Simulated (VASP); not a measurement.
# ZrMoC2 (R-3m) in VASP: notebook

Runs on ZrMoC2. Level: r2SCAN. Tasks: single point.

Everything below comes from runs of VASP 6.6.1. Logs are shortened: lines on timing, memory, paths and dates and some standing lists are left out, and cuts for length are marked.

### Step 1. The cell of the first run

The structure is trigonal, space group R-3m (No. 166). The conventional cell has a = 3.201 Å, b = 3.201 Å, c = 15.757 Å, α = 90.00°, β = 90.00°, γ = 120.00°. Within 3.3 Å of Zr (site symmetry -3m) lie 6 C at 2.32 Å and 6 Zr at 3.20 Å and 6 Mo at 3.21 Å. Within 2.9 Å of Mo (site symmetry -3m) lie 6 C at 2.22 Å. Within 2.9 Å of C (site symmetry 3m) lie 3 Mo at 2.22 Å and 3 Zr at 2.32 Å.

### Step 2. Single point, r2SCAN

POSCAR

```
ZrMoC2
1.0
    1.6007200000      0.9241800000      5.2523500000
   -1.6007200000      0.9241800000      5.2523500000
    0.0000000000     -1.8483500000      5.2523500000
Zr Mo C
1 1 2
Direct
    0.5000000000      0.5000000000      0.5000000000
    0.0000000000      0.0000000000      0.0000000000
    0.2556400000      0.2556400000      0.2556400000
    0.7443600000      0.7443600000      0.7443600000
```

INCAR.step1

```
SYSTEM = ZrMoC2
ALGO     = Normal         ! electronic algorithm
EDIFF    = 1E-4           ! SCF threshold, eV
ENCUT    = 520            ! plane-wave cutoff, eV
GGA      = PE             ! functional
ISMEAR   = -1             ! smearing method
LASPH    = .True.         ! aspherical terms in the spheres
LCHARG   = .False.        ! write CHGCAR
LREAL    = .False.        ! projectors in reciprocal space
LWAVE    = .True.         ! write WAVECAR
NBANDS   = 25             ! bands
NELM     = 80             ! most SCF steps
PREC     = Accurate       ! precision mode
SIGMA    = 0.25           ! smearing width, eV
```

INCAR.step2

```
SYSTEM = ZrMoC2
ALGO     = Normal         ! electronic algorithm
EDIFF    = 1E-7           ! SCF threshold, eV
ENCUT    = 520            ! plane-wave cutoff, eV
ISIF     = 2              ! what is computed and relaxed
ISMEAR   = -1             ! smearing method
ISTART   = 1            
LASPH    = .True.         ! aspherical terms in the spheres
LCHARG   = .True.         ! write CHGCAR
LELF     = .True.         ! ELF
LMIXTAU  = .True.       
LREAL    = .False.        ! projectors in reciprocal space
LVHAR    = .True.       
LWAVE    = .False.        ! write WAVECAR
METAGGA  = R2SCAN         ! meta-GGA
NBANDS   = 25             ! bands
NELM     = 80             ! most SCF steps
PREC     = Accurate       ! precision mode
SIGMA    = 0.25           ! smearing width, eV
```

KPOINTS

```
k-points
0
Gamma
  9 9 9
  0 0 0
```

Potentials or basis: VASP PAW PBE potentials, release 64 (Zr_sv, Mo_sv, C).

Command:

```
> cat potpaw_PBE.64/Zr_sv/POTCAR potpaw_PBE.64/Mo_sv/POTCAR potpaw_PBE.64/C/POTCAR > POTCAR
> cp INCAR.step1 INCAR
> mpirun -np 1 vasp_std > vasp.out
> cp INCAR.step2 INCAR
> mpirun -np 1 vasp_std > vasp.out
```

OUTCAR:

```text
SYSTEM = ZrMoC2
   EDIFF = 1E-7
   ENCUT = 520
   ISIF = 2
   ISMEAR = -1
   ISTART = 1
   LASPH = .True.
   LREAL = .False.
   METAGGA = R2SCAN
   NELM = 80
   PREC = Accurate

 ion  position               nearest neighbor table
   1  0.500  0.500  0.500-   3 2.32   4 2.32   3 2.32   3 2.32   4 2.32   4 2.32   2 3.21   2 3.21
                             2 3.21   2 3.21   2 3.21   2 3.21
   2  0.000  0.000  0.000-   4 2.22   3 2.22   4 2.22   4 2.22   3 2.22   3 2.22   1 3.21   1 3.21
                             1 3.21   1 3.21   1 3.21   1 3.21
   3  0.256  0.256  0.256-   2 2.22   2 2.22   2 2.22   1 2.32   1 2.32   1 2.32
   4  0.744  0.744  0.744-   2 2.22   2 2.22   2 2.22   1 2.32   1 2.32   1 2.32

  LATTYP: Found a trigonal (rhomboedric) cell.
 ALAT       =     5.5680870785
 COS(alpha) =     0.8347090055

  Lattice vectors:

 A1 = (   1.6007200000,   0.9241800000,   5.2523500000)
 A2 = (  -1.6007200000,   0.9241800000,   5.2523500000)
 A3 = (   0.0000000000,  -1.8483500000,   5.2523500000)

Analysis of symmetry for initial positions (statically):
=====================================================================
 Subroutine PRICEL returns:
 Original cell was already a primitive cell.

 Routine SETGRP: Setting up the symmetry group for a
 trigonal (rhombohedral) supercell.

 Subroutine GETGRP returns: Found 12 space group operations
 (whereof 12 operations were pure point group operations)
 out of a pool of 12 trial point group operations.

The static configuration has the point symmetry D_3d.

Analysis of symmetry for dynamics (positions and initial velocities):
=====================================================================
 Subroutine PRICEL returns:
 Original cell was already a primitive cell.

 Routine SETGRP: Setting up the symmetry group for a
 trigonal (rhombohedral) supercell.

 Subroutine GETGRP returns: Found 12 space group operations
 (whereof 12 operations were pure point group operations)
 out of a pool of 12 trial point group operations.

The dynamic configuration has the point symmetry D_3d.

 Subroutine INISYM returns: Found 12 space group operations
 (whereof 12 operations are pure point group operations),
 and found     1 'primitive' translations

----------------------------------------------------------------------------------------

                                     Primitive cell

  volume of cell :      46.6203

  direct lattice vectors                    reciprocal lattice vectors
     1.600720000  0.924180000  5.252350000     0.312359438  0.180340700  0.063463542
    -1.600720000  0.924180000  5.252350000    -0.312359438  0.180340700  0.063463542
     0.000000000 -1.848350000  5.252350000     0.000000000 -0.360681399  0.063463885

  length of vectors
     5.568087078  5.568087078  5.568085689     0.366222347  0.366222347  0.366222250

  position of ions in fractional coordinates (direct lattice)
     0.500000000  0.500000000  0.500000000
     0.000000000  0.000000000  0.000000000
     0.255640000  0.255640000  0.255640000
     0.744360000  0.744360000  0.744360000

  ion indices of the primitive-cell ions
   primitive index   ion index
                 1           1
                 2           2
                 3           3
                 4           4

----------------------------------------------------------------------------------------

 KPOINTS: k-points

Automatic generation of k-mesh.
 Grid dimensions read from file:
 generate k-points for:    9    9    9

 Generating k-lattice:

  Cartesian coordinates                     Fractional coordinates (reciprocal lattice)
     0.034706604  0.020037856  0.007051505     0.111111111  0.000000000  0.000000000
    -0.034706604  0.020037856  0.007051505     0.000000000  0.111111111  0.000000000
     0.000000000 -0.040075711  0.007051543     0.000000000  0.000000000  0.111111111

  Length of vectors
     0.040691372  0.040691372  0.040691361

  Shift w.r.t. Gamma in fractional coordinates (k-lattice)
     0.000000000  0.000000000  0.000000000

 Subroutine IBZKPT returns following result:
 ===========================================

 Found     85 irreducible k-points:

 Following reciprocal coordinates:
            Coordinates               Weight
  0.000000  0.000000  0.000000      1.000000
  0.111111  0.000000  0.000000      6.000000
  0.222222  0.000000  0.000000      6.000000
  0.333333  0.000000  0.000000      6.000000
  0.444444  0.000000  0.000000      6.000000
  0.111111  0.111111  0.000000      6.000000
[... 16 lines left out ...]
 -0.333333  0.333333  0.000000      6.000000
  0.444444  0.444444  0.000000      6.000000
 [... further k-points ...]
   k-points           NKPTS =     85   k-points in BZ     NKDIM =     85   number of bands    NBANDS=     25
   number of dos      NEDOS =    301   number of ions     NIONS =      4
   total plane-waves  NPLWV =  74088
   dimension x,y,z NGX =    42 NGY =   42 NGZ =   42
   dimension x,y,z NGXF=    84 NGYF=   84 NGZF=   84
   ions per type =               1   1   2
   NGX,Y,Z   is equivalent  to a cutoff of  12.54, 12.54, 12.54 a.u.
   NGXF,Y,Z  is equivalent  to a cutoff of  25.08, 25.08, 25.08 a.u.
 SYSTEM =  ZrMoC2
   PREC   = accura    normal or accurate (medium, high low for compatibility)
   ISTART =      1    job   : 0-new  1-cont  2-samecut
   ICHARG =      0    charge: 1-file 2-atom 10-const
   ISPIN  =      1    spin polarized calculation?
   LNONCOLLINEAR =      F non collinear calculations
   LSORBIT =      F    spin-orbit coupling
   LASPH  =      T    aspherical Exc in radial PAW
   ENCUT  =  520.0 eV  38.22 Ry    6.18 a.u.  10.35 10.35 10.35*2*pi/ulx,y,z
   NELM   =     80;   NELMIN=  2; NELMDL=  0     # of ELM steps
   EDIFF  = 0.1E-06   stopping-criterion for ELM
   LREAL  =      F    real-space projection
   EDIFFG = 0.1E-05   stopping-criterion for IOM
   NSW    =      0    number of steps for IOM
   IBRION =     -1    ionic relax: 0-MD 1-quasi-New 2-CG
   NFREE  =      0    steps in history (QN), initial steepest desc. (CG)
   ISIF   =      2    stress and relaxation
   ISYM   =      2    0-nonsym 1-usesym 2-fastsym
   POTIM  = 0.5000    time-step for ionic-motion
   TEBEG  =    0.0;   TEEND  =   0.0 temperature during run
   PSTRESS=    0.0 pullay stress
   NELECT =      34.0000    total number of electrons
   NUPDOWN=      -1.0000    fix difference up-down
   EMIN   =  10.00;   EMAX   =-10.00  energy-range for DOS
   EFERMI =   0.00;   METHOD = LEGACY
   ISMEAR =    -1;   SIGMA  =   0.25  broadening in eV -4-tet -1-fermi 0-gaus
   EFERMI_NEDOS =   21; number of points for ismear=-14 and -15
   IALGO  =     38    algorithm
   IMIX   =      4    mixing-type and parameters
     AMIX     =   0.40;   BMIX     =  1.00
     AMIX_MAG =   1.60;   BMIX_MAG =  1.00
  volume/ion in A,a.u.               =      11.66        78.65
  Fermi-wavevector in a.u.,A,eV,Ry     =   1.473588  2.784677 29.544524  2.171461
  Thomas-Fermi vector in A             =   2.588463
   LORBIT       =      0    0 simple, 1 ext, 2 COOP (PROOUT), +10 PAW based schemes
   METAGGA = R2SCAN    functional components
   LHFCALC =     F    Hartree Fock is set to
   AEXX    =    0.0000 exact exchange contribution
   IVDW    =     0    specifies the selected vdW correction
   LEPSILON=     F    determine dielectric tensor
   LRPA    =     F    only Hartree local field effects (RPA)
 non-spin polarized calculation
  energy-cutoff  :      520.00
  volume of cell :       46.62
 maximum number of plane-waves:      1273
 NGX is ok and might be reduce to    42
   NGX = 21   NGY = 21   NGZ = 21

 number of electron      34.0000001 magnetization

 Free energy of the ion-electron system (eV)
  ---------------------------------------------------
  ext. energy  EPLUGINS =         0.00000000
  ---------------------------------------------------
  free energy    TOTEN  =       -70.81534530 eV

  energy without entropy =      -70.52345517  energy(sigma->0) =      -70.66940023

 E-fermi :  11.5125     XC(G=0): -13.7308

 val. band max:       11.4787159874   @ k =   0.4444   0.4444   0.2222
 cond. band min:      11.5263563956   @ k =  -0.2222  -0.4444   0.1111
 fundamental gap:      0.0476404082
 Fermi energy:        11.5125353490

 k-point     1 :       0.0000    0.0000    0.0000
  band No.  band energies     occupation
      1     -52.3689      2.00000
      2     -39.1200      2.00000
      3     -25.6991      2.00000
      4     -25.5884      2.00000
      5     -25.5884      2.00000
      6     -16.6938      2.00000
[... 17 lines left out ...]
     24      15.3862      0.00000
     25      17.8789      0.00000

 k-point     2 :       0.1111    0.0000    0.0000
  band No.  band energies     occupation
      1     -52.3644      2.00000
      2     -39.1072      2.00000
      3     -25.6900      2.00000
      4     -25.6339      2.00000
      5     -25.5988      2.00000
      6     -16.6735      2.00000
[... 17 lines left out ...]
     24      15.1758      0.00000
     25      18.6548      0.00000

 k-point     3 :       0.2222    0.0000    0.0000
  band No.  band energies     occupation
      1     -52.3529      2.00000
      2     -39.0746      2.00000
      3     -25.7479      2.00000
      4     -25.6665      2.00000
      5     -25.6251      2.00000
      6     -16.6221      2.00000
[... 17 lines left out ...]
     24      16.4271      0.00000
     25      18.2823      0.00000

 k-point     4 :       0.3333    0.0000    0.0000
  band No.  band energies     occupation
      1     -52.3399      2.00000
      2     -39.0372      2.00000
      3     -25.8750      2.00000
      4     -25.6548      2.00000
      5     -25.6399      2.00000
      6     -16.8060      2.00000
[... 17 lines left out ...]
     24      16.5283      0.00000
     25      18.9017      0.00000
[... 477 lines left out ...]
 k-point    22 :      -0.4444    0.3333   -0.0000
  band No.  band energies     occupation
      1     -52.3276      2.00000
      2     -39.0017      2.00000
      3     -25.9114      2.00000
      4     -25.7689      2.00000
      5     -25.6175      2.00000
      6     -16.8728      2.00000
[... 17 lines left out ...]
     24      17.1842      0.00000
     25      18.8032      0.00000

 k-point    23 :      -0.3333    0.3333    0.0000
  band No.  band energies     occupation
      1     -52.3253      2.00000
      2     -38.9951      2.00000
      3     -25.8545      2.00000
      4     -25.8530      2.00000
      5     -25.6127      2.00000
      6     -16.7419      2.00000
[... 17 lines left out ...]
     24      17.1558      0.00000
     25      18.8220      0.00000

 k-point    24 :       0.4444    0.4444    0.0000
  band No.  band energies     occupation
      1     -52.3314      2.00000
      2     -39.0125      2.00000
      3     -25.9594      2.00000
      4     -25.6745      2.00000
      5     -25.6254      2.00000
      6     -16.9856      2.00000
[... 17 lines left out ...]
     24      17.6802      0.00000
     25      18.4542      0.00000

 [... further k-points ...]
[... 5 lines left out ...]
  --------------------------------------------------------------------------------------
  -------------------------------------------------------------------------------------
  Total       -0.5410496     -0.5410502     -0.9479664     -0.0000000     -0.0000006      0.0000000
  in kB      -18.5939809    -18.5940028    -32.5782878     -0.0000000     -0.0000207      0.0000000
  external PRESSURE =     -23.2554238 kB  Pullay stress =       0.0000000 kB

 VOLUME and BASIS-vectors are now :
 -----------------------------------------------------------------------------
  energy-cutoff  :      520.00
  volume of cell :       46.62
      direct lattice vectors                 reciprocal lattice vectors
     1.600720000  0.924180000  5.252350000     0.312359438  0.180340700  0.063463542
    -1.600720000  0.924180000  5.252350000    -0.312359438  0.180340700  0.063463542
     0.000000000 -1.848350000  5.252350000     0.000000000 -0.360681399  0.063463885

 POSITION                                       TOTAL-FORCE (eV/Angst)
 -----------------------------------------------------------------------------------
      0.00000      0.00001      7.87852         0.000000      0.000000      0.000000
      0.00000      0.00000      0.00000         0.000000      0.000000      0.000000
      0.00000      0.00000      4.02813         0.000000     -0.000000     -0.178139
      0.00000      0.00001     11.72892         0.000000      0.000000      0.178139
 -----------------------------------------------------------------------------------
    total drift:                                0.000000      0.000000      0.000000

  FREE ENERGIE OF THE ION-ELECTRON SYSTEM (eV)
  ---------------------------------------------------
  free  energy   TOTEN  =       -70.8153452980 eV

  energy  without entropy=      -70.5234551679  energy(sigma->0) =      -70.66940023
```

Wall time 10 min (1 thread of Intel Xeon 6975P-C (Granite Rapids), shared host); peak memory 0.35 GiB.

What came out:

```yaml
Free_energy: -70.8153 eV
Pressure: -2.3 GPa
Largest_force: 0.178 eV/Å
Band_gap_on_the_k_mesh: zero (bands 17 and 18 overlap by 1.46 eV)
```

Forces in eV/Å, atoms in the order of the input:
```
Zr   0.000  0.000  0.000
Mo   0.000  0.000  0.000
C    0.000  0.000 -0.178
C    0.000  0.000  0.178
```

Caveat: so wide a smearing shifts energies and pressures; the PAW data sets were made with another functional, which shifts forces and pressure a little.

### Step 3. Single point, r2SCAN

POSCAR is that of step 2.

INCAR.step1

```
SYSTEM = ZrMoC2
PREC = Accurate ; ENCUT = 520
ISMEAR = -1 ; SIGMA = 0.15
LREAL = .False. ; LASPH = .True.
NELM = 60 ; NBANDS = 25
GGA = PE ; ALGO = Normal
EDIFF = 1E-4 ; LWAVE = .True.
LCHARG = .False.
```

INCAR.step2

```
SYSTEM = ZrMoC2
PREC = Accurate ; ENCUT = 520
EDIFF = 1E-7 ; ISMEAR = -1
SIGMA = 0.15 ; LREAL = .False.
LASPH = .True. ; NELM = 60
ALGO = Normal ; ISIF = 2
LWAVE = .False. ; LCHARG = .False.
METAGGA = R2SCAN ; LMIXTAU = .True.
NBANDS = 25 ; ISTART = 1
```

KPOINTS

```
regular mesh
0
Gamma
  9 9 9
  0 0 0
```

Potentials or basis: VASP PAW PBE potentials, release 64 (Zr_sv, Mo_sv, C).

Command:

```
> cat potpaw_PBE.64/Zr_sv/POTCAR potpaw_PBE.64/Mo_sv/POTCAR potpaw_PBE.64/C/POTCAR > POTCAR
> cp INCAR.step1 INCAR
> mpirun -np 1 vasp_std > vasp.out
> cp INCAR.step2 INCAR
> mpirun -np 1 vasp_std > vasp.out
```

Run time: 9.6 min. Hardware: 1 thread of Intel Xeon 6975P-C (Granite Rapids), shared host; peak memory 0.35 GiB.

The run converged. Its results:

| Property | Result |
| --- | --- |
| Free energy | -70.7255 eV |
| Pressure | -2.8 GPa |
| Largest force | 0.184 eV/Å |
| Band gap on the k mesh | zero (bands 17 and 18 overlap by 1.47 eV) |

Forces on the atoms (eV/Å):
```
Zr   0.000  0.000  0.000
Mo   0.000  0.000  0.000
C    0.000  0.000 -0.184
C    0.000  0.000  0.184
```

Stress tensor (GPa, compression positive):
```
-2.51  0.00  0.00
 0.00 -2.51  0.00
 0.00  0.00 -3.28
```

Levels at points of the mesh, in eV from the Fermi level:
```csv
k point,band 13,band 14,band 15,band 16,band 17,band 18,band 19,band 20,band 21,band 22
"(0.00, 0.00, 0.00)",-5.20,-1.34,-1.34,-1.03,-0.09,-0.08,-0.08,0.73,0.73,3.08
```

Caveat: the PAW data sets were made with another functional, which shifts forces and pressure a little.

[end of part 1 of 2]

The gap in the log of VASP goes by the Fermi energy; the results here count the filled bands.